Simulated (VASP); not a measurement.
# LaBi (Fm-3m) in VASP: further runs

The runs below take LaBi through single point, with PBEsol.

Program: VASP 6.6.1. These are calculated values, not measurements. Logs are shortened: lines on timing, memory, paths and dates and some standing lists are left out, and cuts for length are marked.

**1. The cell of the first run**

Symmetry: Fm-3m, No. 225, cubic system. Conventional cell: a = 6.153 Å, b = 6.153 Å, c = 6.153 Å, α = 90.00°, β = 90.00°, γ = 90.00°. La (site symmetry m-3m) has 6 Bi at 3.08 Å within 4.0 Å. Bi (site symmetry m-3m) has 6 La at 3.08 Å within 4.0 Å.

**2. Single point, PBEsol**

File INCAR:

```
SYSTEM = LaBi
ALGO = Normal ; EDIFF = 1E-6
ENCUT = 520 ; GGA = PS
ISIF = 2 ; ISMEAR = -1
LASPH = .TRUE. ; LCHARG = .TRUE.
LELF = .TRUE. ; LREAL = .FALSE.
LVHAR = .TRUE. ; LWAVE = .FALSE.
NBANDS = 20 ; NELM = 80
PREC = Accurate ; SIGMA = 0.1
```

File KPOINTS:

```
k-points
0
G
  12 12 12
  0 0 0
```

File POSCAR:

```
LaBi
1.0
    0.0000000000      3.0766964710      3.0766964710
    3.0766964710      0.0000000000      3.0766964710
    3.0766964710      3.0766964710      0.0000000000
La Bi
1 1
Direct
    0.0000000000      0.0000000000      0.0000000000
    0.5000000000      0.5000000000      0.5000000000
```

Potentials or basis: VASP PAW PBE potentials, release 64 (La, Bi_d).

Started as:

```
cat potpaw_PBE.64/La/POTCAR potpaw_PBE.64/Bi_d/POTCAR > POTCAR
mpirun -np 1 vasp_std > vasp.out
```

OUTCAR:

```text
SYSTEM = LaBi
   EDIFF = 1E-6
   ENCUT = 520
   GGA = PS
   ISIF = 2
   ISMEAR = -1
   LASPH = .TRUE.
   LREAL = .FALSE.
   NELM = 80
   PREC = Accurate

 ion  position               nearest neighbor table
   1  0.000  0.000  0.000-   2 3.08   2 3.08   2 3.08   2 3.08   2 3.08   2 3.08
   2  0.500  0.500  0.500-   1 3.08   1 3.08   1 3.08   1 3.08   1 3.08   1 3.08

  LATTYP: Found a face centered cubic cell.
 ALAT       =     6.1533929420

  Lattice vectors:

 A1 = (   0.0000000000,   3.0766964710,   3.0766964710)
 A2 = (   3.0766964710,   0.0000000000,   3.0766964710)
 A3 = (   3.0766964710,   3.0766964710,   0.0000000000)

Analysis of symmetry for initial positions (statically):
=====================================================================
 Subroutine PRICEL returns:
 Original cell was already a primitive cell.

 Routine SETGRP: Setting up the symmetry group for a
 face centered cubic supercell.

 Subroutine GETGRP returns: Found 48 space group operations
 (whereof 48 operations were pure point group operations)
 out of a pool of 48 trial point group operations.

The static configuration has the point symmetry O_h .

Analysis of symmetry for dynamics (positions and initial velocities):
=====================================================================
 Subroutine PRICEL returns:
 Original cell was already a primitive cell.

 Routine SETGRP: Setting up the symmetry group for a
 face centered cubic supercell.

 Subroutine GETGRP returns: Found 48 space group operations
 (whereof 48 operations were pure point group operations)
 out of a pool of 48 trial point group operations.

The dynamic configuration has the point symmetry O_h .

 Subroutine INISYM returns: Found 48 space group operations
 (whereof 48 operations are pure point group operations),
 and found     1 'primitive' translations

----------------------------------------------------------------------------------------

                                     Primitive cell

  volume of cell :      58.2484

  direct lattice vectors                    reciprocal lattice vectors
     0.000000000  3.076696471  3.076696471    -0.162511969  0.162511969  0.162511969
     3.076696471  0.000000000  3.076696471     0.162511969 -0.162511969  0.162511969
     3.076696471  3.076696471  0.000000000     0.162511969  0.162511969 -0.162511969

  length of vectors
     4.351105877  4.351105877  4.351105877     0.281478986  0.281478986  0.281478986

  position of ions in fractional coordinates (direct lattice)
     0.000000000  0.000000000  0.000000000
     0.500000000  0.500000000  0.500000000

  ion indices of the primitive-cell ions
   primitive index   ion index
                 1           1
                 2           2

----------------------------------------------------------------------------------------

 KPOINTS: k-points

Automatic generation of k-mesh.
 Grid dimensions read from file:
 generate k-points for:   12   12   12

 Generating k-lattice:

  Cartesian coordinates                     Fractional coordinates (reciprocal lattice)
    -0.013542664  0.013542664  0.013542664     0.083333333  0.000000000  0.000000000
     0.013542664 -0.013542664  0.013542664     0.000000000  0.083333333  0.000000000
     0.013542664  0.013542664 -0.013542664     0.000000000  0.000000000  0.083333333

  Length of vectors
     0.023456582  0.023456582  0.023456582

  Shift w.r.t. Gamma in fractional coordinates (k-lattice)
     0.000000000  0.000000000  0.000000000

 Subroutine IBZKPT returns following result:
 ===========================================

 Found     72 irreducible k-points:

 Following reciprocal coordinates:
            Coordinates               Weight
  0.000000  0.000000  0.000000      1.000000
  0.083333  0.000000  0.000000      8.000000
  0.166667  0.000000  0.000000      8.000000
  0.250000  0.000000  0.000000      8.000000
  0.333333  0.000000  0.000000      8.000000
  0.416667  0.000000  0.000000      8.000000
[... 16 lines left out ...]
  0.500000  0.166667  0.000000     24.000000
 -0.416667  0.166667  0.000000     24.000000
 [... further k-points ...]
   k-points           NKPTS =     72   k-points in BZ     NKDIM =     72   number of bands    NBANDS=     20
   number of dos      NEDOS =    301   number of ions     NIONS =      2
   total plane-waves  NPLWV =  32768
   dimension x,y,z NGX =    32 NGY =   32 NGZ =   32
   dimension x,y,z NGXF=    64 NGYF=   64 NGZF=   64
   ions per type =               1   1
   NGX,Y,Z   is equivalent  to a cutoff of  12.23, 12.23, 12.23 a.u.
   NGXF,Y,Z  is equivalent  to a cutoff of  24.45, 24.45, 24.45 a.u.
 SYSTEM =  LaBi
   PREC   = accura    normal or accurate (medium, high low for compatibility)
   ISTART =      0    job   : 0-new  1-cont  2-samecut
   ICHARG =      2    charge: 1-file 2-atom 10-const
   ISPIN  =      1    spin polarized calculation?
   LNONCOLLINEAR =      F non collinear calculations
   LSORBIT =      F    spin-orbit coupling
   LASPH  =      T    aspherical Exc in radial PAW
   ENCUT  =  520.0 eV  38.22 Ry    6.18 a.u.   8.09  8.09  8.09*2*pi/ulx,y,z
   NELM   =     80;   NELMIN=  2; NELMDL= -5     # of ELM steps
   EDIFF  = 0.1E-05   stopping-criterion for ELM
   LREAL  =      F    real-space projection
   EDIFFG = 0.1E-04   stopping-criterion for IOM
   NSW    =      0    number of steps for IOM
   IBRION =     -1    ionic relax: 0-MD 1-quasi-New 2-CG
   NFREE  =      0    steps in history (QN), initial steepest desc. (CG)
   ISIF   =      2    stress and relaxation
   ISYM   =      2    0-nonsym 1-usesym 2-fastsym
   POTIM  = 0.5000    time-step for ionic-motion
   TEBEG  =    0.0;   TEEND  =   0.0 temperature during run
   PSTRESS=    0.0 pullay stress
   NELECT =      26.0000    total number of electrons
   NUPDOWN=      -1.0000    fix difference up-down
   EMIN   =  10.00;   EMAX   =-10.00  energy-range for DOS
   EFERMI =   0.00;   METHOD = LEGACY
   ISMEAR =    -1;   SIGMA  =   0.10  broadening in eV -4-tet -1-fermi 0-gaus
   EFERMI_NEDOS =   21; number of points for ismear=-14 and -15
   IALGO  =     38    algorithm
   IMIX   =      4    mixing-type and parameters
     AMIX     =   0.40;   BMIX     =  1.00
     AMIX_MAG =   1.60;   BMIX_MAG =  1.00
  volume/ion in A,a.u.               =      29.12       196.54
  Fermi-wavevector in a.u.,A,eV,Ry     =   1.251136  2.364305 21.297772  1.565342
  Thomas-Fermi vector in A             =   2.385098
   LORBIT       =      0    0 simple, 1 ext, 2 COOP (PROOUT), +10 PAW based schemes
   GGA     = PS    functional components
   LHFCALC =     F    Hartree Fock is set to
   AEXX    =    0.0000 exact exchange contribution
   IVDW    =     0    specifies the selected vdW correction
   LEPSILON=     F    determine dielectric tensor
   LRPA    =     F    only Hartree local field effects (RPA)
 non-spin polarized calculation
  energy-cutoff  :      520.00
  volume of cell :       58.25
 maximum number of plane-waves:      1592
   NGX = 17   NGY = 17   NGZ = 17

 number of electron      25.9999999 magnetization

 Free energy of the ion-electron system (eV)
  ---------------------------------------------------
  ext. energy  EPLUGINS =         0.00000000
  ---------------------------------------------------
  free energy    TOTEN  =       -11.30338832 eV

  energy without entropy =      -11.28975160  energy(sigma->0) =      -11.29656996

 E-fermi :   8.9048     XC(G=0): -10.6166

 val. band max:        8.8650277623   @ k =   0.2500   0.2500   0.0000
 cond. band min:       8.9298328761   @ k =   0.0833   0.0000   0.0000
 fundamental gap:      0.0648051138
 Fermi energy:         8.9047831928

 k-point     1 :       0.0000    0.0000    0.0000
  band No.  band energies     occupation
      1     -23.2471      2.00000
      2     -13.0186      2.00000
      3     -13.0186      2.00000
      4     -12.9308      2.00000
      5     -12.9308      2.00000
      6     -12.9308      2.00000
[... 12 lines left out ...]
     19      11.2487      0.00000
     20      11.8446      0.00000

 k-point     2 :       0.0833    0.0000    0.0000
  band No.  band energies     occupation
      1     -23.2439      2.00000
      2     -13.0218      2.00000
      3     -13.0218      2.00000
      4     -12.9310      2.00000
      5     -12.9300      2.00000
      6     -12.9300      2.00000
[... 12 lines left out ...]
     19      11.4061      0.00000
     20      11.8500      0.00000

 k-point     3 :       0.1667    0.0000    0.0000
  band No.  band energies     occupation
      1     -23.2350      2.00000
      2     -13.0302      2.00000
      3     -13.0302      2.00000
      4     -12.9312      2.00000
      5     -12.9275      2.00000
      6     -12.9275      2.00000
[... 12 lines left out ...]
     19      11.5902      0.00000
     20      11.8502      0.00000

 k-point     4 :       0.2500    0.0000    0.0000
  band No.  band energies     occupation
      1     -23.2228      2.00000
      2     -13.0420      2.00000
      3     -13.0420      2.00000
      4     -12.9317      2.00000
      5     -12.9237      2.00000
      6     -12.9237      2.00000
[... 12 lines left out ...]
     19      11.6746      0.00000
     20      11.8553      0.00000

 k-point     5 :       0.3333    0.0000    0.0000
  band No.  band energies     occupation
      1     -23.2105      2.00000
      2     -13.0539      2.00000
      3     -13.0539      2.00000
      4     -12.9324      2.00000
      5     -12.9197      2.00000
      6     -12.9197      2.00000
[... 12 lines left out ...]
     19      11.7524      0.00000
     20      11.8606      0.00000

 k-point     6 :       0.4167    0.0000    0.0000
  band No.  band energies     occupation
      1     -23.2014      2.00000
      2     -13.0627      2.00000
      3     -13.0627      2.00000
      4     -12.9329      2.00000
      5     -12.9167      2.00000
      6     -12.9167      2.00000
[... 12 lines left out ...]
     19      11.7980      0.00000
     20      11.8645      0.00000

 k-point     7 :       0.5000    0.0000    0.0000
  band No.  band energies     occupation
      1     -23.1981      2.00000
      2     -13.0659      2.00000
      3     -13.0659      2.00000
      4     -12.9331      2.00000
      5     -12.9156      2.00000
      6     -12.9156      2.00000
[... 12 lines left out ...]
     19      11.8114      0.00000
     20      11.8659      0.00000
[... 277 lines left out ...]
 k-point    20 :       0.2500    0.1667    0.0000
  band No.  band energies     occupation
      1     -23.2234      2.00000
      2     -13.0456      2.00000
      3     -13.0180      2.00000
      4     -12.9340      2.00000
      5     -12.9225      2.00000
      6     -12.9219      2.00000
[... 12 lines left out ...]
     19      11.6223      0.00000
     20      11.9179      0.00000

 k-point    21 :       0.3333    0.1667    0.0000
  band No.  band energies     occupation
      1     -23.2130      2.00000
      2     -13.0476      2.00000
      3     -13.0265      2.00000
      4     -12.9335      2.00000
      5     -12.9200      2.00000
      6     -12.9178      2.00000
[... 12 lines left out ...]
     19      11.7135      0.00000
     20      11.8846      0.00000

 k-point    22 :       0.4167    0.1667    0.0000
  band No.  band energies     occupation
      1     -23.2036      2.00000
      2     -13.0469      2.00000
      3     -13.0388      2.00000
      4     -12.9322      2.00000
      5     -12.9182      2.00000
      6     -12.9145      2.00000
[... 12 lines left out ...]
     19      11.7688      0.00000
     20      11.8595      0.00000

 k-point    23 :       0.5000    0.1667    0.0000
  band No.  band energies     occupation
      1     -23.1975      2.00000
      2     -13.0511      2.00000
      3     -13.0438      2.00000
      4     -12.9305      2.00000
      5     -12.9174      2.00000
      6     -12.9131      2.00000
[... 12 lines left out ...]
     19      11.7950      0.00000
     20      11.8408      0.00000

 k-point    24 :      -0.4167    0.1667    0.0000
  band No.  band energies     occupation
      1     -23.1964      2.00000
      2     -13.0603      2.00000
      3     -13.0392      2.00000
      4     -12.9291      2.00000
      5     -12.9175      2.00000
      6     -12.9139      2.00000
[... 12 lines left out ...]
     19      11.7985      0.00000
     20      11.8272      0.00000

 [... further k-points ...]
[... 5 lines left out ...]
  --------------------------------------------------------------------------------------
  -------------------------------------------------------------------------------------
  Total        5.4166509      5.4166509      5.4166509     -0.0000000      0.0000000     -0.0000000
  in kB      148.9901205    148.9901205    148.9901205     -0.0000000      0.0000000     -0.0000000
  external PRESSURE =     148.9901205 kB  Pullay stress =       0.0000000 kB

 VOLUME and BASIS-vectors are now :
 -----------------------------------------------------------------------------
  energy-cutoff  :      520.00
  volume of cell :       58.25
      direct lattice vectors                 reciprocal lattice vectors
     0.000000000  3.076696471  3.076696471    -0.162511969  0.162511969  0.162511969
     3.076696471  0.000000000  3.076696471     0.162511969 -0.162511969  0.162511969
     3.076696471  3.076696471  0.000000000     0.162511969  0.162511969 -0.162511969

 POSITION                                       TOTAL-FORCE (eV/Angst)
 -----------------------------------------------------------------------------------
      0.00000      0.00000      0.00000        -0.000000     -0.000000     -0.000000
      3.07670      3.07670      3.07670         0.000000      0.000000      0.000000
 -----------------------------------------------------------------------------------
    total drift:                                0.000000     -0.000000      0.000000

  FREE ENERGIE OF THE ION-ELECTRON SYSTEM (eV)
  ---------------------------------------------------
  free  energy   TOTEN  =       -11.3033883199 eV

  energy  without entropy=      -11.2897515988  energy(sigma->0) =      -11.29656996
```

It took 40 s on 1 thread of Intel Xeon 6975P-C (Granite Rapids), shared host; peak memory 0.25 GiB.

What came out:

```
Free energy            : -11.3034 eV
Pressure               : 14.9 GPa
Band gap on the k mesh : zero (bands 13 and 14 overlap by 0.63 eV)
```

Levels at points of the mesh, in eV from the Fermi level:
```csv
k point,band 9,band 10,band 11,band 12,band 13,band 14,band 15,band 16,band 17,band 18
"(0.00, 0.00, 0.00)",-15.85,-11.07,0.38,0.38,0.38,1.16,1.16,1.16,2.21,2.34
"(0.50, 0.00, 0.00)",-15.74,-9.23,-3.91,-2.09,-2.09,2.09,2.53,2.53,2.84,2.84
"(0.50, 0.50, 0.00)",-16.04,-10.61,-1.45,-0.70,-0.08,-0.08,2.57,2.63,2.70,2.70
```

Caveat: the cell stands under pressure; the PAW data sets were made with another functional, which shifts forces and pressure a little; spin-orbit coupling is left out, which moves the levels of the heavy elements.

(Part 1 of 2 ends here.)
